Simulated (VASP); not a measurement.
# RbYO3 (Pm-3m) in VASP: a series of runs, part 2 of 2

VASP 6.6.1. The steps go on from the part before.

### Step 3. Single point, PBEsol

The input, INCAR:

```
ALGO = Normal ; EDIFF = 1E-6
ENCUT = 520 ; GGA = PS
ISIF = 2 ; ISMEAR = -1
LASPH = True ; LCHARG = True
LELF = True ; LREAL = False
LVHAR = True ; LWAVE = False
NBANDS = 27 ; NELM = 100
PREC = Accurate ; SIGMA = 0.15
```

The input, KPOINTS:

```
k-points
0
Gamma
  3 3 3
```

The input, POSCAR:

```
RbYO3
1.0
    4.5430950000      0.0000000000      0.0000000000
    0.0000000000      4.5430950000      0.0000000000
    0.0000000000      0.0000000000      4.5430950000
Rb Y O
1 1 3
Direct
    0.0000000000      0.0000000000      0.0000000000
    0.5000000000      0.5000000000      0.5000000000
    0.5000000000      0.5000000000      0.0000000000
    0.5000000000      0.0000000000      0.5000000000
    0.0000000000      0.5000000000      0.5000000000
```

Potentials or basis: VASP PAW PBE potentials, release 64 (Rb_sv, Y_sv, O).

The run is started by

```sh
> cat potpaw_PBE.64/Rb_sv/POTCAR potpaw_PBE.64/Y_sv/POTCAR potpaw_PBE.64/O/POTCAR > POTCAR
> mpirun -np 1 vasp_std > vasp.out
```

Wall time 13 s (1 thread of Intel Xeon Platinum 8488C (Sapphire Rapids), shared host); peak memory 0.2 GiB.

It converged, with:

```
Free energy            : -32.8052 eV
Pressure               : -5.0 GPa
Band gap on the k mesh : none (metal or under the smearing width)
```

Levels at points of the mesh, in eV from the Fermi level:
| k point | band 17 | band 18 | band 19 | band 20 | band 21 | band 22 |
| --- | --- | --- | --- | --- | --- | --- |
| (0.00, 0.00, 0.00) | -0.37 | -0.01 | -0.01 | -0.01 | 5.37 | 5.78 |

Caveat: the k mesh is coarse (spacing up to 0.46 Å⁻¹), so the values aren't converged; the PAW data sets were made with another functional, which shifts forces and pressure a little.

### Step 4. Single point, PBEsol

The input, INCAR:

```
  PREC = Accurate
  ENCUT = 520
  EDIFF = 1E-7
  ISMEAR = -1
  SIGMA = 0.15
  LREAL = False
  LASPH = True
  NELM = 80
  ALGO = Normal
  ISIF = 2
  LWAVE = False
  LCHARG = False
  GGA = PS
  NBANDS = 27
```

The input, KPOINTS:

```
Automatic mesh
0
Gamma
  4 4 4
```

POSCAR is that of step 3.

Potentials or basis: VASP PAW PBE potentials, release 64 (Rb_sv, Y_sv, O).

The run is started by

```sh
> cat potpaw_PBE.64/Rb_sv/POTCAR potpaw_PBE.64/Y_sv/POTCAR potpaw_PBE.64/O/POTCAR > POTCAR
> mpirun -np 1 vasp_std > vasp.out
```

OUTCAR:

```text
PREC = Accurate
   ENCUT = 520
   EDIFF = 1E-7
   ISMEAR = -1
   LREAL = False
   LASPH = True
   NELM = 80
   ISIF = 2
   GGA = PS

 ion  position               nearest neighbor table
   1  0.000  0.000  0.000-   3 3.21   4 3.21   5 3.21   4 3.21   5 3.21   3 3.21   5 3.21   5 3.21
                             3 3.21   4 3.21   4 3.21   3 3.21   2 3.93   2 3.93   2 3.93   2 3.93
   2  0.500  0.500  0.500-   3 2.27   4 2.27   5 2.27   3 2.27   4 2.27   5 2.27   1 3.93   1 3.93
                             1 3.93   1 3.93   1 3.93   1 3.93   1 3.93   1 3.93
   3  0.500  0.500  0.000-   2 2.27   2 2.27   1 3.21   1 3.21   1 3.21   1 3.21
   4  0.500  0.000  0.500-   2 2.27   2 2.27   1 3.21   1 3.21   1 3.21   1 3.21
[... 490 lines left out ...]
  Total       -2.8260330     -2.8260330     -2.8260330      0.0000000     -0.0000000      0.0000000
  in kB      -48.2872364    -48.2872364    -48.2872364      0.0000000     -0.0000000      0.0000000
  external PRESSURE =     -48.2872364 kB  Pullay stress =       0.0000000 kB

 VOLUME and BASIS-vectors are now :
 -----------------------------------------------------------------------------
  energy-cutoff  :      520.00
  volume of cell :       93.77
      direct lattice vectors                 reciprocal lattice vectors
     4.543095000  0.000000000  0.000000000     0.220114261  0.000000000  0.000000000
     0.000000000  4.543095000  0.000000000     0.000000000  0.220114261  0.000000000
     0.000000000  0.000000000  4.543095000     0.000000000  0.000000000  0.220114261

 POSITION                                       TOTAL-FORCE (eV/Angst)
 -----------------------------------------------------------------------------------
      0.00000      0.00000      0.00000         0.000000      0.000000      0.000000
      2.27155      2.27155      2.27155         0.000000      0.000000      0.000000
      2.27155      2.27155      0.00000         0.000000      0.000000      0.000000
      2.27155      0.00000      2.27155         0.000000      0.000000      0.000000
      0.00000      2.27155      2.27155         0.000000      0.000000      0.000000
 -----------------------------------------------------------------------------------
    total drift:                                0.000000      0.000000      0.000000

  FREE ENERGIE OF THE ION-ELECTRON SYSTEM (eV)
  ---------------------------------------------------
  free  energy   TOTEN  =       -32.7791051163 eV

  energy  without entropy=      -32.2672524696  energy(sigma->0) =      -32.52317879
```

OSZICAR:

```text
N       E                     dE             d eps       ncg     rms          rms(c)
DAV:   1     0.226761667417E+03    0.22676E+03   -0.19598E+04   540   0.135E+03
DAV:   2    -0.197442822923E+02   -0.24651E+03   -0.24161E+03   669   0.298E+02
DAV:   3    -0.355100312451E+02   -0.15766E+02   -0.15468E+02   797   0.701E+01
DAV:   4    -0.361095095489E+02   -0.59948E+00   -0.59789E+00   799   0.105E+01
DAV:   5    -0.361169918631E+02   -0.74823E-02   -0.74817E-02   706   0.113E+00    0.345E+01
DAV:   6    -0.328343615016E+02    0.32826E+01   -0.13573E+01   586   0.221E+01    0.307E+01
DAV:   7    -0.328013266149E+02    0.33035E-01   -0.11157E+00   751   0.567E+00    0.174E+01
DAV:   8    -0.327812968128E+02    0.20030E-01   -0.13728E-01   615   0.278E+00    0.619E-01
DAV:   9    -0.327792286623E+02    0.20682E-02   -0.33128E-02   789   0.906E-01    0.363E-01
DAV:  10    -0.327790050863E+02    0.22358E-03   -0.36459E-03   635   0.391E-01    0.111E-01
DAV:  11    -0.327790786178E+02   -0.73532E-04   -0.38873E-04   791   0.107E-01    0.528E-02
DAV:  12    -0.327791088726E+02   -0.30255E-04   -0.21395E-04   800   0.895E-02    0.243E-02
DAV:  13    -0.327791059970E+02    0.28755E-05   -0.20436E-05   706   0.246E-02    0.110E-02
DAV:  14    -0.327791050114E+02    0.98561E-06   -0.38075E-06   713   0.117E-02    0.179E-03
DAV:  15    -0.327791051436E+02   -0.13216E-06   -0.43679E-07   686   0.365E-03    0.817E-04
DAV:  16    -0.327791051163E+02    0.27278E-07   -0.25535E-08   389   0.104E-03
   1 F= -.32779105E+02 E0= -.32523179E+02  d E =-.511853E+00
```

stdout:

```text
POSCAR found type information on POSCAR RbY O
 POSCAR found :  3 types and       5 ions
 scaLAPACK will be used
 -----------------------------------------------------------------------------
|                                                                             |
|                                                                             |
|     You enforced a specific xc type in the INCAR file but a different       |
|     I HOPE YOU KNOW WHAT YOU ARE DOING!                                     |
|                                                                             |
 -----------------------------------------------------------------------------

 LDA part: xc-table for (Slater+PW92), standard interpolation
 POSCAR, INCAR and KPOINTS ok, starting setup
 FFT: planning ... GRIDC
 FFT: planning ... GRID_SOFT
 FFT: planning ... GRID
 WAVECAR not read
 entering main loop
```

Run time: 22 s. Hardware: 1 thread of Intel Xeon Platinum 8488C (Sapphire Rapids), shared host; peak memory 0.21 GiB.

What came out:

- Free energy: -32.7791 eV
- Pressure: -4.8 GPa
- Band gap on the k mesh: none (metal or under the smearing width)

Levels at points of the mesh, in eV from the Fermi level:
| k point | band 17 | band 18 | band 19 | band 20 | band 21 | band 22 |
| --- | --- | --- | --- | --- | --- | --- |
| (0.00, 0.00, 0.00) | -0.35 | 0.03 | 0.03 | 0.03 | 5.39 | 5.82 |
| (0.50, 0.00, 0.00) | -0.79 | -0.58 | -0.07 | -0.07 | 6.10 | 7.28 |
| (0.50, 0.50, 0.00) | -0.50 | -0.50 | -0.28 | 0.22 | 7.19 | 7.19 |
| (0.50, 0.50, 0.50) | -1.59 | 0.24 | 0.24 | 0.24 | 8.30 | 8.30 |

Caveat: the PAW data sets were made with another functional, which shifts forces and pressure a little.

### Step 5. Single point, PBEsol

The input, INCAR:

```
PREC     = Accurate       # precision mode
ENCUT    = 520            # plane-wave cutoff, eV
EDIFF    = 1E-6           # SCF threshold, eV
ISMEAR   = -1             # smearing method
SIGMA    = 0.15           # smearing width, eV
LREAL    = F              # projectors in reciprocal space
LASPH    = T              # aspherical terms in the spheres
NELM     = 80             # most SCF steps
ALGO     = Normal         # electronic algorithm
ISIF     = 2              # what is computed and relaxed
LWAVE    = F              # write WAVECAR
LCHARG   = F              # write CHGCAR
GGA      = PS             # functional
NBANDS   = 27             # bands
```

The input, KPOINTS:

```
Automatic mesh
0
Gamma
  5 5 5
```

POSCAR is that of step 4.

The run is started by

```sh
> cat potpaw_PBE.64/Rb_sv/POTCAR potpaw_PBE.64/Y_sv/POTCAR potpaw_PBE.64/O/POTCAR > POTCAR
> mpirun -np 1 vasp_std > vasp.out
```

Run time: 23 s. Hardware: 1 thread of Intel Xeon Platinum 8488C (Sapphire Rapids), shared host; peak memory 0.22 GiB.

It converged, with:

```
Free energy            : -32.7662 eV
Pressure               : -4.7 GPa
Band gap on the k mesh : none (metal or under the smearing width)
```

Levels at points of the mesh, in eV from the Fermi level:
| k point | band 15 | band 16 | band 17 | band 18 | band 19 | band 20 | band 21 | band 22 | band 23 | band 24 |
| --- | --- | --- | --- | --- | --- | --- | --- | --- | --- | --- |
| (0.00, 0.00, 0.00) | -0.34 | -0.34 | -0.34 | 0.05 | 0.05 | 0.05 | 5.40 | 5.84 | 5.84 | 5.84 |

Caveat: the PAW data sets were made with another functional, which shifts forces and pressure a little.

### Step 6. Overview

| k mesh | mesh quality | gap on the mesh (eV) | pressure (GPa) |
| --- | --- | --- | --- |
| 2 × 2 × 2 | coarse | none | -5.1 |
| 3 × 3 × 3 | coarse | none | -5.0 |
| 4 × 4 × 4 | not flagged | none | -4.8 |
| 5 × 5 × 5 | not flagged | none | -4.7 |

Alike in all rows: task single point; level PBEsol; potentials or basis VASP PAW PBE potentials, release 64 (Rb_sv, Y_sv, O); no spin polarisation; cell as given; cutoff (eV) 520; smearing fermi-dirac 0.15 eV.

Caveats: some runs use coarse meshes; the PAW data sets were made with another functional, which shifts forces and pressure a little.

Total energies depend on the potentials used, so only differences within one code and one set of settings carry meaning.
